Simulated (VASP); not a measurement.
# MoHS2 in VASP: relaxation of the atoms with PBE+D3(BJ)

Aim: the relaxation of the atoms of MoHS2 with PBE+D3(BJ).

Program: VASP 6.6.1. These are calculated values, not measurements. Logs are shortened: lines on timing, memory, paths and dates and some standing lists are left out, and cuts for length are marked.

### Step 1. The cell of the first run

The cell holds a slab with vacuum, 4 atoms: a = 3.135 Å, b = 3.135 Å, c = 18.719 Å, α = 90.00°, β = 90.00°, γ = 120.00°.

### Step 2. Relaxation of the atoms, PBE+D3(BJ), collinear spin, ferromagnetic start

File INCAR:

```
PREC     = Accurate       # precision mode
ENCUT    = 450            # plane-wave cutoff, eV
EDIFF    = 1E-7           # SCF threshold, eV
ISMEAR   = 0              # smearing method
SIGMA    = 0.1            # smearing width, eV
LREAL    = F              # projectors in reciprocal space
LASPH    = T              # aspherical terms in the spheres
NELM     = 200            # most SCF steps
ALGO     = Normal         # electronic algorithm
ISIF     = 2              # what is computed and relaxed
LWAVE    = F              # write WAVECAR
LCHARG   = F              # write CHGCAR
ISPIN    = 2              # spin polarisation
MAGMOM   = 0 0 0 1        # initial moments
LORBIT   = 11             # projections on sites
LMAXMIX  = 4              # l up to which the mixer works
LDIPOL   = T            
IDIPOL   = 3            
DIPOL    = 0.5 0.5 0.326
GGA      = PE             # functional
IVDW     = 12             # dispersion correction
IBRION   = 2              # ionic algorithm
NSW      = 36             # ionic steps
EDIFFG   = -0.025         # ionic threshold
GGA_COMPAT= F            
NELMIN   = 4            
NELMDL   = -8
```

File KPOINTS:

```
regular mesh
0
Gamma
  9 9 1
```

File POSCAR:

```
MoHS2
1.0
    3.1346592718      0.0000000000      0.0000000000
   -1.5673296359      2.7146945616      0.0000000000
    0.0000000000      0.0000000000     18.7187882837
S Mo H
2 1 1
Selective dynamics
Direct
    0.0000000000      0.0000000000      0.2136890454  F F F
    0.3333333333      0.6666666667      0.3856439944  F F F
    0.6666666667      0.3333333333      0.2996665199  F F F
    0.6666666667      1.3333333333      0.4037990905  F F T
```

Potentials or basis: VASP PAW PBE potentials, release 64 (S, Mo_sv, H).

Run with:

```sh
> cat potpaw_PBE.64/S/POTCAR potpaw_PBE.64/Mo_sv/POTCAR potpaw_PBE.64/H/POTCAR > POTCAR
> mpirun -np 1 vasp_std > vasp.out
```

OUTCAR:

```text
PREC = Accurate
   ENCUT = 450
   EDIFF = 1E-7
   ISMEAR = 0
   LREAL = F
   LASPH = T
   NELM = 200
   ISIF = 2
   ISPIN = 2
   LORBIT = 11
   GGA = PE
   IVDW = 12
   IBRION = 2
   NSW = 36
   EDIFFG = -0.025
   NELMIN = 4
   NELMDL = -8
 IVDW          = 12

 ion  position               nearest neighbor table
   1  0.000  0.000  0.214-   3 2.42   3 2.42   3 2.42
   2  0.333  0.667  0.386-   3 2.42   3 2.42   3 2.42
   3  0.667  0.333  0.300-   4 1.95   1 2.42   2 2.42   2 2.42   1 2.42   1 2.42   2 2.42
   4  0.667  0.333  0.404-   3 1.95

  LATTYP: Found a hexagonal cell.
 ALAT       =     3.1346592718
 C/A-ratio  =     5.9715543734

  Lattice vectors:

 A1 = (   3.1346592718,   0.0000000000,   0.0000000000)
 A2 = (  -1.5673296359,   2.7146945616,   0.0000000000)
 A3 = (   0.0000000000,   0.0000000000,  18.7187882837)

Analysis of symmetry for initial positions (statically):
=====================================================================
 Subroutine PRICEL returns:
 Original cell was already a primitive cell.

 Routine SETGRP: Setting up the symmetry group for a
 hexagonal supercell.

 Subroutine GETGRP returns: Found  6 space group operations
 (whereof  6 operations were pure point group operations)
 out of a pool of 24 trial point group operations.

The static configuration has the point symmetry C_3v.

Analysis of symmetry for dynamics (positions and initial velocities):
=====================================================================
 Subroutine PRICEL returns:
 Original cell was already a primitive cell.

 Routine SETGRP: Setting up the symmetry group for a
 hexagonal supercell.

 Subroutine GETGRP returns: Found  6 space group operations
 (whereof  6 operations were pure point group operations)
 out of a pool of 24 trial point group operations.

The dynamic configuration has the point symmetry C_3v.

Analysis of constrained symmetry for selective dynamics:
=====================================================================
 Subroutine PRICEL returns:
 Original cell was already a primitive cell.

 Routine SETGRP: Setting up the symmetry group for a
 hexagonal supercell.

 Subroutine GETGRP returns: Found  6 space group operations
 (whereof  6 operations were pure point group operations)
 out of a pool of 24 trial point group operations.

The constrained configuration has the point symmetry C_3v.

Analysis of structural, dynamic, and magnetic symmetry:
=====================================================================
 Subroutine PRICEL returns:
 Original cell was already a primitive cell.

 Routine SETGRP: Setting up the symmetry group for a
 hexagonal supercell.

 Subroutine GETGRP returns: Found  6 space group operations
 (whereof  6 operations were pure point group operations)
 out of a pool of 24 trial point group operations.

The overall configuration has the point symmetry C_3v.

 Subroutine INISYM returns: Found  6 space group operations
 (whereof  6 operations are pure point group operations),
 and found     1 'primitive' translations

----------------------------------------------------------------------------------------

                                     Primitive cell

  volume of cell :     159.2902

  direct lattice vectors                    reciprocal lattice vectors
     3.134659272  0.000000000  0.000000000     0.319013938  0.184182783  0.000000000
    -1.567329636  2.714694562  0.000000000     0.000000000  0.368365566  0.000000000
     0.000000000  0.000000000 18.718788284     0.000000000  0.000000000  0.053422261

  length of vectors
     3.134659272  3.134659272 18.718788284     0.368365566  0.368365566  0.053422261

  position of ions in fractional coordinates (direct lattice)
[... 36 lines left out ...]
 Found     12 irreducible k-points:

 Following reciprocal coordinates:
            Coordinates               Weight
  0.000000  0.000000  0.000000      1.000000
  0.111111  0.000000  0.000000      6.000000
  0.222222 -0.000000  0.000000      6.000000
  0.333333  0.000000  0.000000      6.000000
  0.444444 -0.000000  0.000000      6.000000
  0.111111  0.111111  0.000000      6.000000
  0.222222  0.111111  0.000000     12.000000
  0.333333  0.111111  0.000000     12.000000
  0.444444  0.111111  0.000000      6.000000
  0.222222  0.222222  0.000000      6.000000
  0.333333  0.222222  0.000000     12.000000
  0.333333  0.333333  0.000000      2.000000
   k-points           NKPTS =     12   k-points in BZ     NKDIM =     12   number of bands    NBANDS=     18
   number of dos      NEDOS =    301   number of ions     NIONS =      4
   total plane-waves  NPLWV =  80640
   dimension x,y,z NGX =    24 NGY =   24 NGZ =  140
   dimension x,y,z NGXF=    48 NGYF=   48 NGZF=  280
   ions per type =               2   1   1
   NGX,Y,Z   is equivalent  to a cutoff of  12.73, 12.73, 12.43 a.u.
   NGXF,Y,Z  is equivalent  to a cutoff of  25.46, 25.46, 24.87 a.u.
 SYSTEM =  unknown system
   PREC   = accura    normal or accurate (medium, high low for compatibility)
   ISTART =      0    job   : 0-new  1-cont  2-samecut
   ICHARG =      2    charge: 1-file 2-atom 10-const
   ISPIN  =      2    spin polarized calculation?
   LNONCOLLINEAR =      F non collinear calculations
   LSORBIT =      F    spin-orbit coupling
   LASPH  =      T    aspherical Exc in radial PAW
   ENCUT  =  450.0 eV  33.07 Ry    5.75 a.u.   5.42  5.42 32.38*2*pi/ulx,y,z
   NELM   =    200;   NELMIN=  4; NELMDL= -8     # of ELM steps
   EDIFF  = 0.1E-06   stopping-criterion for ELM
   LREAL  =      F    real-space projection
   EDIFFG = -.3E-01   stopping-criterion for IOM
   NSW    =     36    number of steps for IOM
   IBRION =      2    ionic relax: 0-MD 1-quasi-New 2-CG
   NFREE  =      1    steps in history (QN), initial steepest desc. (CG)
   ISIF   =      2    stress and relaxation
   ISYM   =      2    0-nonsym 1-usesym 2-fastsym
   POTIM  = 0.5000    time-step for ionic-motion
   TEBEG  =    0.0;   TEEND  =   0.0 temperature during run
   PSTRESS=    0.0 pullay stress
   NELECT =      27.0000    total number of electrons
   NUPDOWN=      -1.0000    fix difference up-down
   EMIN   =  10.00;   EMAX   =-10.00  energy-range for DOS
   EFERMI =   0.00;   METHOD = LEGACY
   ISMEAR =     0;   SIGMA  =   0.10  broadening in eV -4-tet -1-fermi 0-gaus
   EFERMI_NEDOS =   21; number of points for ismear=-14 and -15
   IALGO  =     38    algorithm
   IMIX   =      4    mixing-type and parameters
     AMIX     =   0.40;   BMIX     =  1.00
     AMIX_MAG =   1.60;   BMIX_MAG =  1.00
  volume/ion in A,a.u.               =      39.82       268.74
  Fermi-wavevector in a.u.,A,eV,Ry     =   0.906010  1.712111 11.168402  0.820854
  Thomas-Fermi vector in A             =   2.029647
   LORBIT       =     11    0 simple, 1 ext, 2 COOP (PROOUT), +10 PAW based schemes
   GGA     = PE    functional components
   LHFCALC =     F    Hartree Fock is set to
   AEXX    =    0.0000 exact exchange contribution
   IVDW    =    12    specifies the selected vdW correction
   LEPSILON=     F    determine dielectric tensor
   LRPA    =     F    only Hartree local field effects (RPA)
 conjugate gradient relaxation of ions
 spin polarized calculation
 Gauss-broadening in eV      SIGMA  =   0.10
  energy-cutoff  :      450.00
  volume of cell :      159.29
 maximum number of plane-waves:      3521
 NGX is ok and might be reduce to    24
   NGX = 11   NGY = 11   NGZ = 65

 dipolmoment           0.000000      0.000000      0.000007 electrons x Angstroem

--------------------------------------- Ionic step        1  -------------------------------------------

 number of electron      27.0000002 magnetization       0.0000070

 Free energy of the ion-electron system (eV)
  ---------------------------------------------------
  ext. energy  EPLUGINS =         0.00000000
  ---------------------------------------------------
  free energy    TOTEN  =       -22.62268824 eV

  energy without entropy =      -22.61726994  energy(sigma->0) =      -22.61997909

------------------------ aborting loop because EDIFF is reached ----------------------------------------

 Edisp (eV)   -1.08266

 E8    (eV) :    -0.4530
[... 161 lines left out ...]
--------------------------------------- Ionic step        5  -------------------------------------------

 number of electron      27.0000002 magnetization      -0.0000000

 dipolmoment           0.000000      0.000000     -0.051203 electrons x Angstroem

 Free energy of the ion-electron system (eV)
  ---------------------------------------------------
  ext. energy  EPLUGINS =         0.00000000
  ---------------------------------------------------
  free energy    TOTEN  =       -22.67185801 eV

  energy without entropy =      -22.66602008  energy(sigma->0) =      -22.66893905

 E-fermi :  -0.2891     XC(G=0):  -4.2859

 val. band max:       -0.2976567813   @ k =   0.1111   0.0000   0.0000
 cond. band min:      -0.0697829671   @ k =   0.1111   0.1111   0.0000
 fundamental gap:      0.2278738141
 Fermi energy:        -0.2890931527

 spin component 1

 k-point     1 :       0.0000    0.0000    0.0000
  band No.  band energies     occupation
      1     -62.1166      1.00000
      2     -36.4110      1.00000
      3     -36.0155      1.00000
      4     -36.0155      1.00000
      5     -16.8288      1.00000
      6     -14.3840      1.00000
[... 228 lines left out ...]
      4     -36.3115      1.00000
      5     -14.1063      1.00000
      6     -12.8005      1.00000
[... 10 lines left out ...]
     17       2.7916      0.00000
     18       4.0500      0.00000
 Fermi energy:        -0.2890931527

 spin component 2

 k-point     1 :       0.0000    0.0000    0.0000
  band No.  band energies     occupation
      1     -62.1166      1.00000
      2     -36.4110      1.00000
      3     -36.0155      1.00000
      4     -36.0155      1.00000
      5     -16.8288      1.00000
      6     -14.3840      1.00000
[... 241 lines left out ...]
     17       2.7916      0.00000
     18       4.0500      0.00000

------------------------ aborting loop because EDIFF is reached ----------------------------------------

 vacuum level on the upper side and lower side of the slab       (xc-potential included)        -0.591         0.435

 Edisp (eV)   -1.08736

 E8    (eV) :    -0.4547

  FORCE on cell =-STRESS in cart. coord.  units (eV):
  Direction    XX          YY          ZZ          XY          YZ          ZX
  --------------------------------------------------------------------------------------
  -------------------------------------------------------------------------------------
  Total       3.37027     3.37027     2.53497     0.00000     0.00000     0.00000
  in kB      33.89899    33.89899    25.49735     0.00000     0.00000     0.00000
  external pressure =       31.10 kB  Pullay stress =        0.00 kB
[... 19 lines left out ...]
  FREE ENERGIE OF THE ION-ELECTRON SYSTEM (eV)
  ---------------------------------------------------
  free  energy   TOTEN  =       -23.7592173999 eV

  energy  without entropy=      -23.7533794618  energy(sigma->0) =      -23.75629843

 reached required accuracy - stopping structural energy minimisation

 vacuum level on the upper side and lower side of the slab         3.865         4.908

 total charge

# of ion       s       p       d       tot
------------------------------------------
    1        1.366   2.343   0.000   3.708
    2        1.355   2.392   0.000   3.747
    3        2.286   6.216   4.026  12.529
    4        0.456   0.043   0.000   0.499
--------------------------------------------------
tot          5.463  10.994   4.026  20.483

 magnetization (x)

# of ion       s       p       d       tot
------------------------------------------
    1        0.000   0.000   0.000   0.000
    2        0.000   0.000   0.000   0.000
    3       -0.000   0.000   0.000   0.000
    4       -0.000   0.000   0.000  -0.000
--------------------------------------------------
tot          0.000   0.000   0.000   0.000
```

Run time: 8.4 min. Hardware: 1 thread of Intel Xeon 8259CL, shared host; peak memory 0.36 GiB.

Results:

| Property | Result |
| --- | --- |
| Free energy | -23.7592 eV |
| Energy gained by relaxing | 13.5 meV/atom |
| Ionic steps | 5 |
| Net moment | 0.00 μB per cell |
| Valence electrons inside the program's atomic spheres | S 3.71, 3.75; Mo 12.53; H 0.50 |
| Dispersion energy per atom | -0.272 eV |

The path:
```csv
step,energy change (eV),largest force on free atoms (eV/Å),pressure (GPa)
1,0.0000,0.6353,2.38
2,-0.0182,0.5467,2.52
3,-0.0519,0.1511,2.97
4,-0.0536,0.0648,3.17
5,-0.0539,0.0044,3.11
```

Final structure:
```xyz
4
Lattice="3.1347 0.0000 0.0000 -1.5673 2.7147 0.0000 0.0000 0.0000 18.7188" Properties=species:S:1:pos:R:3 pbc="T T T"
S     0.0000    0.0000    4.0000
S     0.0000    1.8098    7.2188
Mo    1.5673    0.9049    5.6094
H     1.5673    0.9049    7.4115
```

Levels at points of the mesh, in eV from the Fermi level:
Spin up:
```
           k point  band 9  band 10  band 11  band 12  band 13  band 14  band 15  band 16  band 17  band 18
(0.00, 0.00, 0.00)   -4.08    -3.63    -2.43    -1.24    -1.24    -0.55    -0.55     1.89     2.93     2.93
```
Spin down:
```csv
k point,band 9,band 10,band 11,band 12,band 13,band 14,band 15,band 16,band 17,band 18
"(0.00, 0.00, 0.00)",-4.08,-3.63,-2.43,-1.24,-1.24,-0.55,-0.55,1.89,2.93,2.93
```
